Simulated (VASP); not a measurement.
# SrIn5 (P6/mmm) in VASP: single point with r2SCAN

Aim: the single point of SrIn5 with r2SCAN.

All numbers are computed with VASP 6.6.1; they aren't measurements. Logs are shortened: lines on timing, memory, paths and dates and some standing lists are left out, and cuts for length are marked.

### 1 The cell of the first run

The structure is hexagonal, space group P6/mmm (No. 191). The conventional cell has a = 6.426 Å, b = 6.426 Å, c = 5.208 Å, α = 90.00°, β = 90.00°, γ = 120.00°. Sr (site symmetry 6/mmm) has 18 In at 3.71 to 4.14 Å within 4.9 Å. Within 4.2 Å of In (site symmetry mmm) lie 8 In at 3.20 to 3.21 Å and 4 Sr at 4.14 Å. In (site symmetry -6m2) has 9 In at 3.20 to 3.71 Å and 3 Sr at 3.71 Å within 4.2 Å.

### 2 Single point, r2SCAN (31.04 Å³/atom)

Input file POSCAR:

```
SrIn5
1.0
    6.4263163240      0.0000000000      0.0000000000
   -3.2131581620      5.5653531893      0.0000000000
    0.0000000000      0.0000000000      5.2076827521
Sr In
1 5
Direct
    0.0000000000      0.0000000000      0.0000000000
    0.0000000000      0.5000000000      0.5000000000
    0.5000000000      0.5000000000      0.5000000000
    0.5000000000      0.0000000000      0.5000000000
    0.6666666667      0.3333333333      0.0000000000
    0.3333333333      0.6666666667      0.0000000000
```

Input file INCAR.step1:

```
SYSTEM = SrIn5
ALGO     = Normal         ! electronic algorithm
EDIFF    = 1E-4           ! SCF threshold, eV
ENCUT    = 520            ! plane-wave cutoff, eV
GGA      = PE             ! functional
ISMEAR   = 0              ! smearing method
LASPH    = .TRUE.         ! aspherical terms in the spheres
LCHARG   = .FALSE.        ! write CHGCAR
LREAL    = .FALSE.        ! projectors in reciprocal space
LWAVE    = .TRUE.         ! write WAVECAR
NBANDS   = 46             ! bands
NELM     = 100            ! most SCF steps
PREC     = Accurate       ! precision mode
SIGMA    = 0.1            ! smearing width, eV
```

Input file INCAR.step2:

```
SYSTEM = SrIn5
ALGO     = Normal         ! electronic algorithm
EDIFF    = 1E-6           ! SCF threshold, eV
ENCUT    = 520            ! plane-wave cutoff, eV
ISIF     = 2              ! what is computed and relaxed
ISMEAR   = 0              ! smearing method
ISTART   = 1            
LASPH    = .TRUE.         ! aspherical terms in the spheres
LCHARG   = .TRUE.         ! write CHGCAR
LELF     = .TRUE.         ! ELF
LMIXTAU  = .TRUE.       
LREAL    = .FALSE.        ! projectors in reciprocal space
LVHAR    = .TRUE.       
LWAVE    = .FALSE.        ! write WAVECAR
METAGGA  = R2SCAN         ! meta-GGA
NBANDS   = 46             ! bands
NELM     = 100            ! most SCF steps
PREC     = Accurate       ! precision mode
SIGMA    = 0.1            ! smearing width, eV
```

Input file KPOINTS:

```
k-points
0
G
  6 6 8
  0 0 0
```

Potentials or basis: VASP PAW PBE potentials, release 64 (Sr_sv, In_d).

Run with:

```
$ cat potpaw_PBE.64/Sr_sv/POTCAR potpaw_PBE.64/In_d/POTCAR > POTCAR
$ cp INCAR.step1 INCAR
$ mpirun -np 1 vasp_std > vasp.out
$ cp INCAR.step2 INCAR
$ mpirun -np 1 vasp_std > vasp.out
```

OUTCAR:

```text
SYSTEM = SrIn5
   EDIFF = 1E-6
   ENCUT = 520
   ISIF = 2
   ISMEAR = 0
   ISTART = 1
   LASPH = .TRUE.
   LREAL = .FALSE.
   METAGGA = R2SCAN
   NELM = 100
   PREC = Accurate

 ion  position               nearest neighbor table
   1  0.000  0.000  0.000-   5 3.71   6 3.71   6 3.71   5 3.71   5 3.71   6 3.71   2 4.14   3 4.14
                             2 4.14   2 4.14   2 4.14   3 4.14   3 4.14   3 4.14   4 4.14   4 4.14
   2  0.000  0.500  0.500-   5 3.20   6 3.20   5 3.20   6 3.20   4 3.21   4 3.21   3 3.21   3 3.21
                             1 4.14   1 4.14   1 4.14   1 4.14
   3  0.500  0.500  0.500-   5 3.20   6 3.20   5 3.20   6 3.20   4 3.21   4 3.21   2 3.21   2 3.21
                             1 4.14   1 4.14   1 4.14   1 4.14
   4  0.500  0.000  0.500-   5 3.20   6 3.20   5 3.20   6 3.20   2 3.21   3 3.21   3 3.21   2 3.21
                             1 4.14   1 4.14   1 4.14   1 4.14
   5  0.667  0.333  0.000-   4 3.20   4 3.20   2 3.20   2 3.20   3 3.20   3 3.20   6 3.71   1 3.71
                             6 3.71   1 3.71   1 3.71   6 3.71
   6  0.333  0.667  0.000-   4 3.20   4 3.20   2 3.20   2 3.20   3 3.20   3 3.20   5 3.71   1 3.71
                             5 3.71   1 3.71   1 3.71   5 3.71

  LATTYP: Found a hexagonal cell.
 ALAT       =     6.4263163240
 C/A-ratio  =     0.8103682560

  Lattice vectors:

 A1 = (   6.4263163240,   0.0000000000,   0.0000000000)
 A2 = (  -3.2131581620,   5.5653531893,   0.0000000000)
 A3 = (   0.0000000000,   0.0000000000,   5.2076827521)

Analysis of symmetry for initial positions (statically):
=====================================================================
 Subroutine PRICEL returns:
 Original cell was already a primitive cell.

 Routine SETGRP: Setting up the symmetry group for a
 hexagonal supercell.

 Subroutine GETGRP returns: Found 24 space group operations
 (whereof 24 operations were pure point group operations)
 out of a pool of 24 trial point group operations.

The static configuration has the point symmetry D_6h.

Analysis of symmetry for dynamics (positions and initial velocities):
=====================================================================
 Subroutine PRICEL returns:
 Original cell was already a primitive cell.

 Routine SETGRP: Setting up the symmetry group for a
 hexagonal supercell.

 Subroutine GETGRP returns: Found 24 space group operations
 (whereof 24 operations were pure point group operations)
 out of a pool of 24 trial point group operations.

The dynamic configuration has the point symmetry D_6h.

 Subroutine INISYM returns: Found 24 space group operations
 (whereof 24 operations are pure point group operations),
 and found     1 'primitive' translations

----------------------------------------------------------------------------------------

                                     Primitive cell

  volume of cell :     186.2513

  direct lattice vectors                    reciprocal lattice vectors
     6.426316324  0.000000000  0.000000000     0.155610143  0.089841558  0.000000000
    -3.213158162  5.565353189  0.000000000     0.000000000  0.179683116  0.000000000
     0.000000000  0.000000000  5.207682752     0.000000000  0.000000000  0.192023986

  length of vectors
     6.426316324  6.426316324  5.207682752     0.179683116  0.179683116  0.192023986

  position of ions in fractional coordinates (direct lattice)
     0.000000000  0.000000000  0.000000000
     0.000000000  0.500000000  0.500000000
     0.500000000  0.500000000  0.500000000
     0.500000000  0.000000000  0.500000000
     0.666666667  0.333333333  0.000000000
     0.333333333  0.666666667  0.000000000

  ion indices of the primitive-cell ions
   primitive index   ion index
                 1           1
                 2           2
                 3           3
                 4           4
                 5           5
                 6           6

----------------------------------------------------------------------------------------

 KPOINTS: k-points

Automatic generation of k-mesh.
 Grid dimensions read from file:
 generate k-points for:    6    6    8

 Generating k-lattice:

  Cartesian coordinates                     Fractional coordinates (reciprocal lattice)
     0.025935024  0.014973593  0.000000000     0.166666667  0.000000000  0.000000000
     0.000000000  0.029947186  0.000000000     0.000000000  0.166666667  0.000000000
     0.000000000  0.000000000  0.024002998     0.000000000  0.000000000  0.125000000

  Length of vectors
     0.029947186  0.029947186  0.024002998

  Shift w.r.t. Gamma in fractional coordinates (k-lattice)
     0.000000000  0.000000000  0.000000000

 Subroutine IBZKPT returns following result:
 ===========================================

 Found     35 irreducible k-points:

 Following reciprocal coordinates:
            Coordinates               Weight
  0.000000  0.000000  0.000000      1.000000
  0.166667  0.000000  0.000000      6.000000
  0.333333  0.000000  0.000000      6.000000
  0.500000  0.000000  0.000000      3.000000
  0.166667  0.166667  0.000000      6.000000
  0.333333  0.166667  0.000000     12.000000
[... 16 lines left out ...]
  0.166667  0.000000  0.375000     12.000000
  0.333333  0.000000  0.375000     12.000000
 [... further k-points ...]
   k-points           NKPTS =     35   k-points in BZ     NKDIM =     35   number of bands    NBANDS=     46
   number of dos      NEDOS =    301   number of ions     NIONS =      6
   total plane-waves  NPLWV =  92160
   dimension x,y,z NGX =    48 NGY =   48 NGZ =   40
   dimension x,y,z NGXF=    96 NGYF=   96 NGZF=   80
   ions per type =               1   5
   NGX,Y,Z   is equivalent  to a cutoff of  12.42, 12.42, 12.77 a.u.
   NGXF,Y,Z  is equivalent  to a cutoff of  24.83, 24.83, 25.54 a.u.
 SYSTEM =  SrIn5
   PREC   = accura    normal or accurate (medium, high low for compatibility)
   ISTART =      1    job   : 0-new  1-cont  2-samecut
   ICHARG =      0    charge: 1-file 2-atom 10-const
   ISPIN  =      1    spin polarized calculation?
   LNONCOLLINEAR =      F non collinear calculations
   LSORBIT =      F    spin-orbit coupling
   LASPH  =      T    aspherical Exc in radial PAW
   ENCUT  =  520.0 eV  38.22 Ry    6.18 a.u.  11.95 11.95  9.68*2*pi/ulx,y,z
   NELM   =    100;   NELMIN=  2; NELMDL=  0     # of ELM steps
   EDIFF  = 0.1E-05   stopping-criterion for ELM
   LREAL  =      F    real-space projection
   EDIFFG = 0.1E-04   stopping-criterion for IOM
   NSW    =      0    number of steps for IOM
   IBRION =     -1    ionic relax: 0-MD 1-quasi-New 2-CG
   NFREE  =      0    steps in history (QN), initial steepest desc. (CG)
   ISIF   =      2    stress and relaxation
   ISYM   =      2    0-nonsym 1-usesym 2-fastsym
   POTIM  = 0.5000    time-step for ionic-motion
   TEBEG  =    0.0;   TEEND  =   0.0 temperature during run
   PSTRESS=    0.0 pullay stress
   NELECT =      75.0000    total number of electrons
   NUPDOWN=      -1.0000    fix difference up-down
   EMIN   =  10.00;   EMAX   =-10.00  energy-range for DOS
   EFERMI =   0.00;   METHOD = LEGACY
   ISMEAR =     0;   SIGMA  =   0.10  broadening in eV -4-tet -1-fermi 0-gaus
   EFERMI_NEDOS =   21; number of points for ismear=-14 and -15
   IALGO  =     38    algorithm
   IMIX   =      4    mixing-type and parameters
     AMIX     =   0.40;   BMIX     =  1.00
     AMIX_MAG =   1.60;   BMIX_MAG =  1.00
  volume/ion in A,a.u.               =      31.04       209.48
  Fermi-wavevector in a.u.,A,eV,Ry     =   1.208914  2.284517 19.884554  1.461473
  Thomas-Fermi vector in A             =   2.344508
   LORBIT       =      0    0 simple, 1 ext, 2 COOP (PROOUT), +10 PAW based schemes
   METAGGA = R2SCAN    functional components
   LHFCALC =     F    Hartree Fock is set to
   AEXX    =    0.0000 exact exchange contribution
   IVDW    =     0    specifies the selected vdW correction
   LEPSILON=     F    determine dielectric tensor
   LRPA    =     F    only Hartree local field effects (RPA)
 non-spin polarized calculation
 Gauss-broadening in eV      SIGMA  =   0.10
  energy-cutoff  :      520.00
  volume of cell :      186.25
 maximum number of plane-waves:      5044
 NGX is ok and might be reduce to    48
   NGX = 23   NGY = 23   NGZ = 19

 number of electron      74.9999969 magnetization

 Free energy of the ion-electron system (eV)
  ---------------------------------------------------
  ext. energy  EPLUGINS =         0.00000000
  ---------------------------------------------------
  free energy    TOTEN  =      -129.25398561 eV

  energy without entropy =     -129.24105708  energy(sigma->0) =     -129.24752135

 E-fermi :   5.6464     XC(G=0): -10.0585

 val. band max:        5.6403851239   @ k =   0.3333   0.1667   0.1250
 cond. band min:       5.6715622503   @ k =   0.1667   0.1667   0.0000
 fundamental gap:      0.0311771264
 Fermi energy:         5.6463966672

 k-point     1 :       0.0000    0.0000    0.0000
  band No.  band energies     occupation
      1     -32.5544      2.00000
      2     -13.9181      2.00000
      3     -13.8856      2.00000
      4     -13.8856      2.00000
      5      -9.8064      2.00000
      6      -9.6688      2.00000
[... 38 lines left out ...]
     45       8.4872      0.00000
     46       8.4872      0.00000

 k-point     2 :       0.1667    0.0000    0.0000
  band No.  band energies     occupation
      1     -32.5544      2.00000
      2     -13.9181      2.00000
      3     -13.8862      2.00000
      4     -13.8855      2.00000
      5      -9.7824      2.00000
      6      -9.6640      2.00000
[... 38 lines left out ...]
     45       8.8521      0.00000
     46       9.0773      0.00000

 k-point     3 :       0.3333    0.0000    0.0000
  band No.  band energies     occupation
      1     -32.5544      2.00000
      2     -13.9183      2.00000
      3     -13.8875      2.00000
      4     -13.8855      2.00000
      5      -9.7277      2.00000
      6      -9.6537      2.00000
[... 38 lines left out ...]
     45       9.0124      0.00000
     46       9.2783      0.00000

 k-point     4 :       0.5000    0.0000    0.0000
  band No.  band energies     occupation
      1     -32.5544      2.00000
      2     -13.9184      2.00000
      3     -13.8881      2.00000
      4     -13.8855      2.00000
      5      -9.6980      2.00000
      6      -9.6478      2.00000
[... 920 lines left out ...]
     45      10.3195      0.00000
     46      10.4016      0.00000

 k-point    23 :       0.1667    0.0000    0.3750
  band No.  band energies     occupation
      1     -32.5543      2.00000
      2     -13.9275      2.00000
      3     -13.8855      2.00000
      4     -13.8850      2.00000
      5      -9.7699      2.00000
      6      -9.7091      2.00000
[... 38 lines left out ...]
     45      10.2067      0.00000
     46      10.3229      0.00000

 k-point    24 :       0.3333    0.0000    0.3750
  band No.  band energies     occupation
      1     -32.5542      2.00000
      2     -13.9273      2.00000
      3     -13.8862      2.00000
      4     -13.8847      2.00000
      5      -9.7360      2.00000
      6      -9.6705      2.00000
[... 38 lines left out ...]
     45       9.5563      0.00000
     46       9.9525      0.00000

 [... further k-points ...]

------------------------ aborting loop because EDIFF is reached ----------------------------------------

  FORCE on cell =-STRESS in cart. coord.  units (eV):
  Direction    XX          YY          ZZ          XY          YZ          ZX
  --------------------------------------------------------------------------------------
  -------------------------------------------------------------------------------------
  Total       -2.1795956     -2.1795956     -2.2660014     -0.0000000      0.0000000      0.0000000
  in kB      -18.7493905    -18.7493905    -19.4926731     -0.0000000      0.0000000      0.0000000
  external PRESSURE =     -18.9971514 kB  Pullay stress =       0.0000000 kB

 VOLUME and BASIS-vectors are now :
 -----------------------------------------------------------------------------
  energy-cutoff  :      520.00
  volume of cell :      186.25
      direct lattice vectors                 reciprocal lattice vectors
     6.426316324  0.000000000  0.000000000     0.155610143  0.089841558  0.000000000
    -3.213158162  5.565353189  0.000000000     0.000000000  0.179683116  0.000000000
     0.000000000  0.000000000  5.207682752     0.000000000  0.000000000  0.192023986

 POSITION                                       TOTAL-FORCE (eV/Angst)
 -----------------------------------------------------------------------------------
      0.00000      0.00000      0.00000        -0.000000      0.000000      0.000000
     -1.60658      2.78268      2.60384        -0.000000      0.000000      0.000000
      1.60658      2.78268      2.60384        -0.000000      0.000000      0.000000
      3.21316      0.00000      2.60384        -0.000000      0.000000      0.000000
      3.21316      1.85512      0.00000         0.000000      0.000000      0.000000
     -0.00000      3.71024      0.00000        -0.000000     -0.000000      0.000000
 -----------------------------------------------------------------------------------
    total drift:                               -0.000000      0.000000     -0.000000

  FREE ENERGIE OF THE ION-ELECTRON SYSTEM (eV)
  ---------------------------------------------------
  free  energy   TOTEN  =      -129.2539856146 eV

  energy  without entropy=     -129.2410570758  energy(sigma->0) =     -129.24752135
```

Wall time 16 min (1 thread of AMD EPYC 7R13 (Zen 3), shared host); peak memory 0.45 GiB.

What came out:

* Free energy: -129.2540 eV
* Pressure: -1.9 GPa
* Band gap on the k mesh: zero (an odd number of electrons rules out a gap without spin polarisation)

Caveat: the PAW data sets were made with another functional, which shifts forces and pressure a little; spin-orbit coupling is left out, which moves the levels of the heavy elements.

The gap in the log of VASP goes by the Fermi energy; the results here count the filled bands.